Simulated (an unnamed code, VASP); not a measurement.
## TiS2 in two plane-wave programs

Aim: how closely do two programs agree when they are given the same cell, functional and k mesh? The structure shown is the end of the unnamed-code relaxation below.

Program: the unnamed code. Level of theory: plane waves, with VASP 6.6.1 beside it; PBEsol with D3(BJ). Results are calculated unless marked as measured.

### Step 1. The starting structure

The structure is trigonal, space group P-3m1 (No. 164). The conventional cell has a = 3.340 Å, b = 3.340 Å, c = 5.521 Å, α = 90.00°, β = 90.00°, γ = 120.00°. Nearest to S lie 3 Ti at 2.40 Å. Nearest to Ti lie 6 S at 2.40 Å. Farther neighbours and most contacts between anions are not listed.

### Step 2. The unnamed code: relaxation, PBEsol with D3(BJ)

The unnamed code runs on its PAW soft_1 files.

This run makes the geometry at which the two programs are then compared.

The input, input.yaml:

```yaml
crystal:
  lattice:
    - [3.3489086011, 0.0, 0.0]
    - [-1.6744543005, 2.9002399236, 0.0]
    - [0.0, 0.0, 5.4917396444]
  atoms:
    - { symbol: S, position: [0.3333333333, 0.6666666667, 0.2619318992] }
    - { symbol: S, position: [0.6666666667, 0.3333333333, 0.7380681008] }
    - { symbol: Ti, position: [0.0, 0.0, 0.0] }
kpoints:
  mp_grid: { grid: [15, 15, 8] }
hamiltonian:
  xc: pbesol
  dispersion: d3bj
  pseudopotentials: { kind: paw, paw: { folder: soft_1 }, xc_functional: pbe }
scf:
  occupations: { method: methfessel_paxton, width: 0.2 }
output:
  forces: true
  stress: true
  eigenvalues: true
relax:
  adjacent_minimum: "off"
  f_tol: 0.001
  max_steps: 60
  cell: { stress_tol: 0.01, fix: [volume] }
```

Run with:

```sh
$ dft run input.yaml --threads 4 --pin off --max-ram 10240MiB --backend cpu --events-out ev --progress --plain --runs-dir out
```

Numbers of over 12 decimals in the logs are rounded to 6 here.

Log:

```text
Engine: dft, aarch64-unknown-linux-gnu
Pseudopotentials: kind: paw
Pseudopotential: S, paw, valence charge 6, recommended cutoff 420 eV (normal), soft_1/S.paw
Pseudopotential: Ti, paw, valence charge 12, recommended cutoff 420 eV (normal), soft_1/Ti.paw
Functional definition: PBEsol
  exchange = pbesol_x
  correlation = pbesol_c
Crystal: 3 atoms, lattice volume = 53.339 Å³
Basis set: ecut = 420 eV, 1063 PW (Γ), exchange–correlation on 48×48×80 points (8 copies of the dense FFT grid, shifted against one another)
Bands: 16, of which v1, the nominal top of the filled ones, is band 12 counted from 1 (11 counted from 0)
Symmetry: 12 space group operations
Space group: P-3m1 (ITA 164), of the structure as read, at distance tolerance 3.8e-5 Å
k-points: 192 of 1800
Non-local potential: S, projectors of the file, l = 0: 2, l = 1: 2, l = 2: 1
Non-local potential: Ti, projectors of the file, l = 0: 3, l = 1: 2, l = 2: 3, l = 3: 1
PAW form: soft (Blöchl's): semilocal exchange-correlation on the pseudo side does not see the compensation charge
PAW frozen core: S, regenerated for the run's functional, and the local potential with it (the file was generated under x = pbe(κ = 0.804, μ = 0.219515), c = pbe(β = 0.066725))
PAW frozen core: Ti, regenerated for the run's functional, and the local potential with it (the file was generated under x = pbe(κ = 0.804, μ = 0.219515), c = pbe(β = 0.066725))
PAW one-centre angular grid: S, 110 points (default); XC on 64 Gauss nodes
PAW one-centre angular grid: Ti, 590 points (default); XC on 64 Gauss nodes
Initial density: superposition of atomic densities (chi_scale 0.1, normalization cell, long waves kept (reshape's long-wave potential 0.05 eV rms))
Initial wavefunctions: pseudopotential atomic-orbital guess
Functional: x = pbesol(κ = 0.804, μ = 0.123457), c = pbesol(β = 0.046)
SCF iter   1: F=—  HF=-4250.788037 eV  |F-HF|=—  |Δ(HF+E_count)|=         —  Δρ=9.79e-2  dr2=1.60e1  ethr=3.10e-3  ⟨swp⟩=5.4  Hψ=16357  notcnv=0
preconditioner: auto → Kerker (q_TF=auto, 2.388 Å⁻¹)  [metal: Δε(μ)=0.011 eV  Ē_g=6.555 eV  σ=0.200 eV  W_gap=0.05  n_scr=10 (ndim 8)  ℏωp=20.3 eV  f_vac=0.000  D(μ)=1.34/eV (n_scr^D=2)]
SCF iter   2: F=—  HF=-4249.549322 eV  |F-HF|=—  |Δ(HF+E_count)|=    1.24e0  S|Δr|=    0.00e0  Δρ=5.11e-2  dr2=5.30e0  ethr=3.10e-3  ⟨swp⟩=2.7  Hψ=5632  notcnv=0  defer=1
SCF iter   3: F=—  HF=-4248.842411 eV  |F-HF|=—  |Δ(HF+E_count)|=   7.07e-1  S|Δr|=    0.00e0  Δρ=9.97e-3  dr2=1.71e-1  ethr=3.10e-3  ⟨swp⟩=3.1  Hψ=5384  notcnv=0  defer=2
SCF iter   4: F=—  HF=-4248.815403 eV  |F-HF|=—  |Δ(HF+E_count)|=   2.70e-2  S|Δr|=    0.00e0  Δρ=3.74e-3  dr2=1.05e-2  ethr=7.13e-4  ⟨swp⟩=1.4  Hψ=4556  notcnv=0
SCF iter   5: F=—  HF=-4248.814882 eV  |F-HF|=—  |Δ(HF+E_count)|=   5.22e-4  S|Δr|=    0.00e0  Δρ=1.53e-3  dr2=1.79e-3  ethr=4.38e-5  ⟨swp⟩=2.2  Hψ=4381  notcnv=0
SCF iter   6: F=—  HF=-4248.815015 eV  |F-HF|=—  |Δ(HF+E_count)|=   1.33e-4  S|Δr|=    0.00e0  Δρ=4.43e-4  dr2=1.44e-4  ethr=7.44e-6  ⟨swp⟩=2.6  Hψ=4521  notcnv=0
SCF iter   7: F=—  HF=-4248.815021 eV  |F-HF|=—  |Δ(HF+E_count)|=   6.35e-6  S|Δr|=    0.00e0  Δρ=7.67e-5  dr2=4.64e-6  ethr=5.99e-7  ⟨swp⟩=2.6  Hψ=5325  notcnv=0
SCF iter   8: F=—  HF=-4248.815003 eV  |F-HF|=—  |Δ(HF+E_count)|=   1.76e-5  S|Δr|=    0.00e0  Δρ=1.87e-5  dr2=2.37e-7  ethr=1.93e-8  ⟨swp⟩=2.2  Hψ=4394  notcnv=0
SCF iter   9: F=-4248.815003 eV  HF=-4248.815003 eV  |F-HF|=2.67e-8  |Δ(HF+E_count)|=   8.86e-8  S|Δr|=    0.00e0  Δρ=7.02e-6  dr2=3.77e-8  ethr=4.17e-10  ⟨swp⟩=6.9  Hψ=15013  notcnv=0
SCF 1 converged in 9 iterations: F = -4248.815003 eV  dr2 = 3.77e-8
  greatest PAW one-centre occupation: 0.998 electrons in one spin orbital (limit 2), on the Ti atom at site 2 (counted from 0), in its partial waves of l = 0
relax step   1: F+E_penalty+E_count = -4248.81500334 eV  Δ(F+E_penalty+E_count) = +0.000e0 eV  max|allowed force component| = 2.161e-1 eV/Å  Δτ_max = 0.0000 Å  P = -3.892 GPa  Ω = 53.339 Å³  fix = [volume]  reactions: volume -3.892 GPa  (9 SCF iters, dr2 threshold 1.00e-7 eV, accepted)
[...]
relax step   2: F+E_penalty+E_count = -4248.81901628 eV  Δ(F+E_penalty+E_count) = -4.013e-3 eV  max|allowed force component| = 3.057e-2 eV/Å  Δτ_max = 0.0209 Å  P = -2.470 GPa  Ω = 53.339 Å³  energy of the carried Pulay correction = +4.072e-18 eV  fix = [volume]  reactions: volume -2.470 GPa  (5 SCF iters, dr2 threshold 3.00e-7 eV, accepted)
[...]
relax step   3: F+E_penalty+E_count = -4248.81910571 eV  Δ(F+E_penalty+E_count) = -8.942e-5 eV  max|allowed force component| = 1.642e-3 eV/Å  Δτ_max = 0.0017 Å  P = -2.590 GPa  Ω = 53.339 Å³  fix = [volume]  reactions: volume -2.590 GPa  (4 SCF iters, dr2 threshold 5.84e-8 eV, accepted)
[...]
relax step   4: F+E_penalty+E_count = -4248.81910696 eV  Δ(F+E_penalty+E_count) = -1.255e-6 eV  max|allowed force component| = 5.960e-6 eV/Å  Δτ_max = 0.0000 Å  P = -2.590 GPa  Ω = 53.339 Å³  energy of the carried Pulay correction = -2.036e-18 eV  fix = [volume]  reactions: volume -2.590 GPa  (4 SCF iters, dr2 threshold 1.23e-9 eV, accepted)
[...]
relax step   5: F+E_penalty+E_count = -4248.81910574 eV  Δ(F+E_penalty+E_count) = +1.220e-6 eV  max|allowed force component| = 4.504e-6 eV/Å  Δτ_max = 0.0000 Å  P = -2.589 GPa  Ω = 53.339 Å³  fix = [volume]  reactions: volume -2.589 GPa  stress off target by 5.12e-4 GPa on what of the cell is left free  SCF on the basis re-selected at this cell (its energy is not comparable with the rows above)  (5 SCF iters)
basis re-selected at this cell: Δ(F+E_penalty+E_count) = +1.220e-6 eV, ΔP = +0.001 GPa vs the last step (what re-selecting the basis moved, of the pressure what is left beyond the Pulay correction that the steps carried, after the strain that the cell walked since its last selection, with what the two solves' SCF thresholds leave and, on support functions, any second-order correction that the steps lacked; it is no m [...]
SCF converged after 5 iterations
Stability not checked: this state was not tested for a lower state beside it, because cold or Methfessel-Paxton smearing, or corrected tetrahedra, fill the levels in a way that the test cannot read (fill_not_monotonic; see scf.lower_state_search)
Free energy (F): -4248.819106 eV
Harris-Foulkes:  -4248.819106 eV  (|F-HF|=0.00e0)
Internal energy: -4248.821157 eV  (E = F + TS)
E sigma→0 (E₀):  -4248.819619 eV
Entropy (-TS):   0.002051 eV (0.684 meV/atom)
Fermi energy:    8.699230 eV
--- Per-component energies (eV) ---
  E_band       = -192.340865
  E_kinetic    = 491.380311
  E_local      = -1541.057152  (includes V_loc(G=0)·N_el)
  E_nonlocal   = 130.077615
  E_hartree    = 614.786157
  E_xc         = -292.202915
  E_vxc        = -311.397960  (∫ρ·V_xc dr)
  E_paw        = -2200.655007  (= ΣΔE_a)
  E_vpaw       = -190.915908  (= ΣTr[D̂ρ^β])
  E_aug_tail   = -0.000075  (compensation charges beyond the density's cutoff)
  E_ewald      = -1450.339744
  E_disp       = -1.073632  (pairwise vdW)
  E_core_change = 0.263283  (= ΣΔE_core)
  E_smearing   = 0.002051  (= −TS)
  E_closure    = -0.000000  (closes the sum)
  Σ components = -4248.819106   (vs F -4248.819106, Δ=0.00e0)
--- Forces (eV/Å), atoms counted from 1 ---
  atom   1  S      0.00000000    -0.00000000    -0.00000450
  atom   2  S     -0.00000000     0.00000000     0.00000450
  atom   3  Ti     0.00000000    -0.00000000     0.00000000
  max |Σ_I F_I| component: 9.25e-18 eV/Å
--- Stress (GPa, compression-positive) ---
       -2.589197      -0.000000       0.000000
       -0.000000      -2.589197       0.000000
        0.000000       0.000000      -2.589965
  P = ⅓ Tr σ = -2.5895 GPa (-25.895 kbar)
--- Band table (eV; the first three rows and the last of 192) ---
  k-point 0: bands = [... 8 lower, 5.9408, 8.8983, 8.9495, 8.9495, 9.2687, 9.2687, 9.5685, 12.2875]
  k-point 1: bands = [... 8 lower, 5.9499, 8.3776, 8.9083, 8.9083, 9.2656, 9.2656, 9.8635, 12.3522]
  k-point 2: bands = [... 8 lower, 5.9724, 7.4846, 8.8141, 8.8141, 9.2561, 9.2561, 10.1542, 12.5087]
  k-point 191: bands = [... 8 lower, 4.7904, 5.3669, 6.4729, 6.4729, 10.0590, 10.2396, 10.2396, 12.7022]
--- Relaxed structure (4 steps of the walk, 4 accepted, 1 SCFs on fresh bases) ---
  F+E_penalty+E_count = -4248.81910574 eV   max|allowed force component| = 4.504e-6 eV/Å   (the final SCF, on the basis selected at the relaxed cell)
  cell:  # Å, volume = 53.3393 Å³
    - [3.339934, -2.8790180822642317e-11, -5.76834775254286e-19]
    - [-1.669967, 2.892467, 2.88417387627146e-19]
    - [-9.459279964941466e-19, 0, 5.521294]
  atoms:
    - { symbol: S, position: [0.333333, 0.666667, 0.258434] }
    - { symbol: S, position: [0.666667, 0.333333, 0.741566] }
    - { symbol: Ti, position: [0, 0, 4.211715748386403e-19] }
```

Wall time 12 s (4 threads of Arm Neoverse V1, shared host); peak memory 0.46 GiB.

Reading the cycles: dr2 is the Hartree energy of the density residual (eV), the measure of convergence; HF is the Harris–Foulkes estimate of the energy, which meets the free energy F at convergence.

### Step 3. VASP: single point, PBEsol with D3(BJ)

The same cell, functional, mesh and smearing now go to VASP, with its own data sets.

Lines of VASP's logs that name or quote its potential files are left out.

The input, INCAR:

```
SYSTEM = TiS2
PREC = Accurate
ENCUT = 500
EDIFF = 1E-06
NELM = 120
ISMEAR = 1
SIGMA = 0.2
LREAL = .FALSE.
ALGO = Normal
GGA = PS
IVDW = 12
NBANDS = 18
LASPH = .TRUE.
LORBIT = 11
LWAVE = .FALSE.
LCHARG = .FALSE.
ISIF = 2
GGA_COMPAT = .FALSE.
KPAR = 2
```

The input, POSCAR:

```
TiS2
1.0
    3.3399335832      0.0000000000      0.0000000000
   -1.6699667916      2.8924673300      0.0000000000
    0.0000000000      0.0000000000      5.5212939359
S Ti
2 1
Direct
    0.3333333333      0.6666666667      0.2584335620
    0.6666666667      0.3333333333      0.7415664380
    0.0000000000      0.0000000000      0.0000000000
```

The input, KPOINTS:

```
Automatic mesh
0
Gamma
15 15 8
0 0 0
```

The projector-augmented-wave data sets are S and Ti_sv (PBE family, release 64).

Run with:

```sh
$ mpirun -np 2 vasp_std
```

Log:

```text
[banner, memory and clock lines left out]
running    2 mpi-ranks, on    1 nodes
 distrk:  each k-point on    1 cores,    2 groups
 distr:  one band on    1 cores,    1 groups

 POSCAR found type information on POSCAR S Ti
 POSCAR found :  2 types and       3 ions
|                                                                             |
|               ----> ADVICE to this user running VASP <----                  |
|                                                                             |
|     You enforced a specific xc type in the INCAR file but a different       |
|     [... a line on the potential file left out ...]
|     I HOPE YOU KNOW WHAT YOU ARE DOING!                                     |
|                                                                             |

 LDA part: xc-table for (Slater+PW92), standard interpolation
 POSCAR, INCAR and KPOINTS ok, starting setup
 FFT: planning ... GRIDC
 FFT: planning ... GRID_SOFT
 FFT: planning ... GRID
 WAVECAR not read
 entering main loop
       N       E                     dE             d eps       ncg     rms          rms(c)
DAV:   1     0.204368557049E+03    0.20437E+03   -0.11513E+04  6920   0.132E+03
DAV:   2    -0.356023950605E+01   -0.20793E+03   -0.20249E+03  7284   0.348E+02
DAV:   3    -0.238209016687E+02   -0.20261E+02   -0.19675E+02 10014   0.102E+02
DAV:   4    -0.245769299286E+02   -0.75603E+00   -0.75489E+00  9142   0.185E+01
DAV:   5    -0.246029032013E+02   -0.25973E-01   -0.25966E-01 10260   0.318E+00    0.152E+01
DAV:   6    -0.221558093043E+02    0.24471E+01   -0.28473E+01  8294   0.464E+01    0.102E+01
DAV:   7    -0.213883027502E+02    0.76751E+00   -0.14746E+01  8704   0.291E+01    0.589E+00
DAV:   8    -0.211768040121E+02    0.21150E+00   -0.26100E+00  8104   0.136E+01    0.238E+00
DAV:   9    -0.211322439672E+02    0.44560E-01   -0.33817E-01  8452   0.481E+00    0.647E-01
DAV:  10    -0.211325519737E+02   -0.30801E-03   -0.16809E-02  8002   0.111E+00    0.303E-01
DAV:  11    -0.211336189042E+02   -0.10669E-02   -0.75513E-03  9914   0.650E-01    0.309E-01
DAV:  12    -0.211325219273E+02    0.10970E-02   -0.35898E-03  9264   0.443E-01    0.964E-02
DAV:  13    -0.211324868472E+02    0.35080E-04   -0.29751E-04  8488   0.132E-01    0.383E-02
DAV:  14    -0.211324787931E+02    0.80541E-05   -0.44473E-05  8146   0.402E-02    0.780E-03
DAV:  15    -0.211324785492E+02    0.24389E-06   -0.17431E-06  5360   0.949E-03
   1 F= -.22205817E+02 E0= -.22206497E+02  d E =0.203831E-02
```

Parts of OUTCAR (step 3):

```text
ion  position               nearest neighbor table
   1  0.333  0.667  0.258-   3 2.40   3 2.40   3 2.40
   2  0.667  0.333  0.742-   3 2.40   3 2.40   3 2.40
   3  0.000  0.000  0.000-   1 2.40   2 2.40   1 2.40   2 2.40   2 2.40   1 2.40

  LATTYP: Found a hexagonal cell.
 ALAT       =     3.3399335832
 C/A-ratio  =     1.6531148894

 Subroutine GETGRP returns: Found 12 space group operations
 (whereof 12 operations were pure point group operations)

The static configuration has the point symmetry D_3d.

 Found    192 irreducible k-points:

   k-points           NKPTS =    192   k-points in BZ     NKDIM =    192   number of bands    NBANDS=     18

   dimension x,y,z NGX =    24 NGY =   24 NGZ =   40
   dimension x,y,z NGXF=    48 NGYF=   48 NGZF=   80

   ENCUT  =  500.0 eV  36.75 Ry    6.06 a.u.   6.09  6.09 10.07*2*pi/ulx,y,z

   NELECT =      24.0000    total number of electrons

 k-points in reciprocal lattice and weights: Automatic mesh
   0.00000000  0.00000000  0.00000000       0.001
   0.06666667 -0.00000000  0.00000000       0.003
   0.13333333  0.00000000  0.00000000       0.003
   0.20000000  0.00000000  0.00000000       0.003
   0.26666667  0.00000000  0.00000000       0.003
   0.33333333 -0.00000000  0.00000000       0.003
   0.40000000 -0.00000000  0.00000000       0.003
   0.46666667  0.00000000  0.00000000       0.003
   0.06666667  0.06666667  0.00000000       0.003
[...]
0.33333333  0.26666667  0.50000000       0.007
   0.33333333  0.33333333  0.50000000       0.001

 average (electrostatic) potential at core
       1 -85.0522       2 -85.0522       3 -75.0855

 E-fermi :   6.1747

 k-point     1 :       0.0000    0.0000    0.0000
  band No.  band energies     occupation
    ...
      5      -7.8949      2.00000
      6      -5.9397      2.00000
      7       0.3840      2.00000
      8       3.4244      2.00000
      9       3.4244      2.00000
     10       6.3720     -0.04733
     11       6.4288     -0.07031
     12       6.4288     -0.07031
     13       6.7449     -0.00042
     14       6.7449     -0.00042
    ...

 k-point     2 :       0.0667   -0.0000    0.0000
  band No.  band energies     occupation
    ...
      7       0.4549      2.00000
      8       3.3124      2.00000
      9       3.4446      2.00000
     10       5.8532      2.04541
     11       6.0702      1.76481
     12       6.3538     -0.02125
     13       6.8741     -0.00001
     14       7.0757     -0.00000
     15       7.1992     -0.00000
     16       9.6475     -0.00000
    ...

 k-point     3 :       0.1333    0.0000    0.0000
  band No.  band energies     occupation
    ...
      8       3.0350      2.00000
      9       3.4980      2.00000
     10       4.9158      2.00000
     11       5.6146      2.00055
     12       6.1961      0.82044
     13       6.8157     -0.00006
     14       7.4369     -0.00000
     15       7.4694     -0.00000
     16       9.5568     -0.00000
     17       9.7367     -0.00000
    ...

 Edisp (eV)   -1.07334

  Total      -0.86246    -0.86246    -0.82850     0.00000     0.00000     0.00000
  in kB     -25.90602   -25.90602   -24.88593     0.00000     0.00000     0.00000
  external pressure =      -25.57 kB  Pullay stress =        0.00 kB

  energy-cutoff  :      500.00
  volume of cell :       53.34
      direct lattice vectors                 reciprocal lattice vectors
     3.339933583  0.000000000  0.000000000     0.299407151  0.172862799  0.000000000
    -1.669966792  2.892467330  0.000000000     0.000000000  0.345725599  0.000000000
     0.000000000  0.000000000  5.521293936     0.000000000  0.000000000  0.181116965

 POSITION                                       TOTAL-FORCE (eV/Angst)
 -----------------------------------------------------------------------------------
     -0.00000      1.92831      1.42689        -0.000000     -0.000000      0.010551
      1.66997      0.96416      4.09441         0.000000      0.000000     -0.010551
      0.00000      0.00000      0.00000        -0.000000      0.000000      0.000000
 -----------------------------------------------------------------------------------
    total drift:                                0.000000      0.000000     -0.000000

  FREE ENERGIE OF THE ION-ELECTRON SYSTEM (eV)
  ---------------------------------------------------
  free  energy   TOTEN  =       -22.2058170667 eV

  energy  without entropy=      -22.2078553794  energy(sigma->0) =      -22.20649650

 total charge
# of ion       s       p       d       tot
------------------------------------------
    1        1.352   2.355   0.000   3.707
    2        1.352   2.355   0.000   3.707
    3        2.196   6.209   1.860  10.265
--------------------------------------------------
tot          4.899  10.920   1.860  17.679

[... 3 further parts left out ...]
```

This run has no spin polarisation, so a moment on Ti, if there is one, isn't seen.

### Step 4. Side by side

Known differences besides the potentials themselves: the cutoff is 420 eV in the unnamed code and 500 eV in VASP; the unnamed code makes its cores anew for this functional, VASP keeps those of its PBE data sets; the unnamed code's pressure holds a Pulay correction, VASP's none. Total energies have different zeros and are not compared.

Both answers:

```csv
quantity,unnamed code,VASP,difference
pressure (GPa),-2.59,-2.56,-0.03
```

The largest component of a force difference here is 11 meV/Å.

### Step 5. Summary of results

| Property | Result |
| --- | --- |
| difference in pressure (single point, PBEsol with D3(BJ)) | -0.033 GPa |

In words: The difference in pressure is -0.033 GPa (single point, PBEsol with D3(BJ)), within the 1 GPa picked in this series as the mark of a large difference. Such differences can come from data sets, numerical settings and the points named under the comparisons, not from the functional's error against experiment.

[Lines on the potential files, build, host, timing and source positions are cut from VASP's logs without a mark.]

[Logs are printed without paths, hosts, clocks, repeated set-up lines and the standing remarks that a program may print on its own settings, such as how far it seeks lower states.]

[Hosts, paths, dates, database ids (printed as entryN), source tags and the programs' standing remarks are cut or masked in the printed files.]

[VASP runs that did not converge can be left out without a line of their own.]
